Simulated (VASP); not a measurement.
# AlIr (Pm-3m) in VASP: single point with PBEsol

Aim: the single point of AlIr with PBEsol.

Program: VASP 6.6.1. These are calculated values, not measurements. Logs are shortened: lines on timing, memory, paths and dates and some standing lists are left out, and cuts for length are marked.

### Step 1. The cell of the first run

It takes space group Pm-3m (No. 221, cubic). The conventional cell has a = 3.270 Å, b = 3.270 Å, c = 3.270 Å, α = 90.00°, β = 90.00°, γ = 90.00°. Within 3.7 Å of Al (site symmetry m-3m) lie 8 Ir at 2.83 Å and 6 Al at 3.27 Å. Within 3.7 Å of Ir (site symmetry m-3m) lie 8 Al at 2.83 Å and 6 Ir at 3.27 Å.

### Step 2. Single point, PBEsol (Au replaced by Ir, lengths x 1.012, strained)

The input, INCAR:

```
SYSTEM = AlIr
  PREC = Accurate
  ENCUT = 500
  EDIFF = 1E-6
  ISMEAR = 0
  SIGMA = 0.1
  LREAL = .False.
  LASPH = .True.
  NELM = 120
  ALGO = Normal
  ISIF = 2
  LWAVE = .False.
  LCHARG = .False.
  GGA = PS
  NBANDS = 13
  GGA_COMPAT = .False.
```

The input, KPOINTS:

```
regular mesh
0
Gamma
  14 14 14
  0 0 0
```

The input, POSCAR:

```
AlIr
1.0
    3.2695990401      0.0000000000      0.0000000000
    0.0000000000      3.2695990401      0.0000000000
    0.0000000000      0.0000000000      3.2695990401
Al Ir
1 1
Direct
    0.0000000000      0.0000000000      0.0000000000
    0.5000000000      0.5000000000      0.5000000000
```

Potentials or basis: VASP PAW PBE potentials, release 64 (Al, Ir).

Command:

```sh
$ cat potpaw_PBE.64/Al/POTCAR potpaw_PBE.64/Ir/POTCAR > POTCAR
$ mpirun -np 1 vasp_std > vasp.out
```

OUTCAR:

```text
SYSTEM = AlIr
   PREC = Accurate
   ENCUT = 500
   EDIFF = 1E-6
   ISMEAR = 0
   LREAL = .False.
   LASPH = .True.
   NELM = 120
   ISIF = 2
   GGA = PS

 ion  position               nearest neighbor table
   1  0.000  0.000  0.000-   2 2.83   2 2.83   2 2.83   2 2.83   2 2.83   2 2.83   2 2.83   2 2.83

   2  0.500  0.500  0.500-   1 2.83   1 2.83   1 2.83   1 2.83   1 2.83   1 2.83   1 2.83   1 2.83

  LATTYP: Found a simple cubic cell.
 ALAT       =     3.2695990401

  Lattice vectors:

 A1 = (   3.2695990401,   0.0000000000,   0.0000000000)
 A2 = (   0.0000000000,   3.2695990401,   0.0000000000)
 A3 = (   0.0000000000,   0.0000000000,   3.2695990401)

Analysis of symmetry for initial positions (statically):
=====================================================================
 Subroutine PRICEL returns:
 Original cell was already a primitive cell.

 Routine SETGRP: Setting up the symmetry group for a
 simple cubic supercell.

 Subroutine GETGRP returns: Found 48 space group operations
 (whereof 48 operations were pure point group operations)
 out of a pool of 48 trial point group operations.

The static configuration has the point symmetry O_h .

Analysis of symmetry for dynamics (positions and initial velocities):
=====================================================================
 Subroutine PRICEL returns:
 Original cell was already a primitive cell.

 Routine SETGRP: Setting up the symmetry group for a
 simple cubic supercell.

 Subroutine GETGRP returns: Found 48 space group operations
 (whereof 48 operations were pure point group operations)
 out of a pool of 48 trial point group operations.

The dynamic configuration has the point symmetry O_h .

 Subroutine INISYM returns: Found 48 space group operations
 (whereof 48 operations are pure point group operations),
 and found     1 'primitive' translations

----------------------------------------------------------------------------------------

                                     Primitive cell

  volume of cell :      34.9529

  direct lattice vectors                    reciprocal lattice vectors
     3.269599040  0.000000000  0.000000000     0.305847900  0.000000000  0.000000000
     0.000000000  3.269599040  0.000000000     0.000000000  0.305847900  0.000000000
     0.000000000  0.000000000  3.269599040     0.000000000  0.000000000  0.305847900

  length of vectors
     3.269599040  3.269599040  3.269599040     0.305847900  0.305847900  0.305847900

  position of ions in fractional coordinates (direct lattice)
[... 91 lines left out ...]
   NUPDOWN=      -1.0000    fix difference up-down
   EMIN   =  10.00;   EMAX   =-10.00  energy-range for DOS
   EFERMI =   0.00;   METHOD = LEGACY
   ISMEAR =     0;   SIGMA  =   0.10  broadening in eV -4-tet -1-fermi 0-gaus
   EFERMI_NEDOS =   21; number of points for ismear=-14 and -15
   IALGO  =     38    algorithm
   IMIX   =      4    mixing-type and parameters
     AMIX     =   0.40;   BMIX     =  1.00
     AMIX_MAG =   1.60;   BMIX_MAG =  1.00
  volume/ion in A,a.u.               =      17.48       117.94
  Fermi-wavevector in a.u.,A,eV,Ry     =   1.146324  2.166238 17.878857  1.314059
  Thomas-Fermi vector in A             =   2.283009
   LORBIT       =      0    0 simple, 1 ext, 2 COOP (PROOUT), +10 PAW based schemes
   GGA     = PS    functional components
   LHFCALC =     F    Hartree Fock is set to
   AEXX    =    0.0000 exact exchange contribution
   IVDW    =     0    specifies the selected vdW correction
   LEPSILON=     F    determine dielectric tensor
   LRPA    =     F    only Hartree local field effects (RPA)
 non-spin polarized calculation
 Gauss-broadening in eV      SIGMA  =   0.10
  energy-cutoff  :      500.00
  volume of cell :       34.95
 maximum number of plane-waves:       912
 NGX is ok and might be reduce to    24
   NGX = 11   NGY = 11   NGZ = 11

 number of electron      11.9999998 magnetization

 Free energy of the ion-electron system (eV)
  ---------------------------------------------------
  ext. energy  EPLUGINS =         0.00000000
  ---------------------------------------------------
  free energy    TOTEN  =       -14.62510173 eV

  energy without entropy =      -14.61985626  energy(sigma->0) =      -14.62247899

 E-fermi :   7.1069     XC(G=0): -11.4446

 val. band max:        7.1010429439   @ k =   0.5000   0.3571   0.0000
 cond. band min:       7.1330825650   @ k =   0.5000   0.3571   0.0714
 fundamental gap:      0.0320396212
 Fermi energy:         7.1068534438

 k-point     1 :       0.0000    0.0000    0.0000
  band No.  band energies     occupation
      1      -2.7974      2.00000
      2       3.2192      2.00000
      3       3.2192      2.00000
      4       5.8830      2.00000
      5       5.8830      2.00000
      6       5.8830      2.00000
      7      10.9191      0.00000
      8      10.9191      0.00000
      9      10.9191      0.00000
     10      15.0256      0.00000
     11      16.0585      0.00000
     12      16.0585      0.00000
     13      24.4033      0.00000
[... 354 lines left out ...]
  band No.  band energies     occupation
      1      -0.2537      2.00000
      2       2.5679      2.00000
      3       3.9122      2.00000
      4       4.5683      2.00000
      5       4.8888      2.00000
      6       5.5234      2.00000
      7       7.6294      0.00000
      8      10.5403      0.00000
      9      13.8123      0.00000
     10      14.6414      0.00000
     11      16.3959      0.00000
     12      18.2578      0.00000
     13      19.7524      0.00000

 [... further k-points ...]

------------------------ aborting loop because EDIFF is reached ----------------------------------------

  FORCE on cell =-STRESS in cart. coord.  units (eV):
  Direction    XX          YY          ZZ          XY          YZ          ZX
  --------------------------------------------------------------------------------------
  -------------------------------------------------------------------------------------
  Total       -7.7787563     -7.7787563     -7.7787563      0.0000000     -0.0000000      0.0000000
  in kB     -356.5638037   -356.5638037   -356.5638037      0.0000000     -0.0000000      0.0000000
  external PRESSURE =    -356.5638037 kB  Pullay stress =       0.0000000 kB

 VOLUME and BASIS-vectors are now :
 -----------------------------------------------------------------------------
  energy-cutoff  :      500.00
  volume of cell :       34.95
      direct lattice vectors                 reciprocal lattice vectors
     3.269599040  0.000000000  0.000000000     0.305847900  0.000000000  0.000000000
     0.000000000  3.269599040  0.000000000     0.000000000  0.305847900  0.000000000
     0.000000000  0.000000000  3.269599040     0.000000000  0.000000000  0.305847900

 POSITION                                       TOTAL-FORCE (eV/Angst)
 -----------------------------------------------------------------------------------
      0.00000      0.00000      0.00000         0.000000      0.000000      0.000000
      1.63480      1.63480      1.63480         0.000000      0.000000      0.000000
 -----------------------------------------------------------------------------------
    total drift:                                0.000000     -0.000000     -0.000000

  FREE ENERGIE OF THE ION-ELECTRON SYSTEM (eV)
  ---------------------------------------------------
  free  energy   TOTEN  =       -14.6251017270 eV

  energy  without entropy=      -14.6198562626  energy(sigma->0) =      -14.62247899
```

OSZICAR:

```text
N       E                     dE             d eps       ncg     rms          rms(c)
DAV:   1     0.502371555258E+02    0.50237E+02   -0.47576E+03  3136   0.758E+02
DAV:   2    -0.129915825435E+02   -0.63229E+02   -0.54037E+02  3250   0.174E+02
DAV:   3    -0.152516319586E+02   -0.22600E+01   -0.22355E+01  3961   0.362E+01
DAV:   4    -0.152800173874E+02   -0.28385E-01   -0.28375E-01  3514   0.408E+00
DAV:   5    -0.152808544629E+02   -0.83708E-03   -0.83706E-03  3978   0.759E-01    0.775E+00
DAV:   6    -0.147636342144E+02    0.51722E+00   -0.40665E+00  3755   0.175E+01    0.194E+00
DAV:   7    -0.146572429932E+02    0.10639E+00   -0.42970E-01  3789   0.560E+00    0.124E+00
DAV:   8    -0.146257982258E+02    0.31445E-01   -0.35851E-02  3540   0.158E+00    0.230E-01
DAV:   9    -0.146251482130E+02    0.65001E-03   -0.11562E-03  4008   0.278E-01    0.111E-01
DAV:  10    -0.146251020829E+02    0.46130E-04   -0.49934E-05  3774   0.697E-02    0.177E-02
DAV:  11    -0.146251017270E+02    0.35593E-06   -0.38045E-06  3515   0.110E-02
   1 F= -.14625102E+02 E0= -.14622479E+02  d E =-.524546E-02
```

Run time: 29 s. Hardware: 1 thread of Intel Xeon 8481C, shared host; peak memory 0.18 GiB.

Results:

* Free energy: -14.6251 eV
* Pressure: -35.7 GPa
* Band gap on the k mesh: zero (bands 6 and 7 overlap by 1.05 eV)

Caveat: the cell differs from its parent crystal (Au replaced by Ir, lengths x 1.012, strained); the cell stands under tension; the PAW data sets were made with another functional, which shifts forces and pressure a little; spin-orbit coupling is left out, which moves the levels of the heavy elements.

The gap in the log of VASP goes by the Fermi energy; the results here count the filled bands.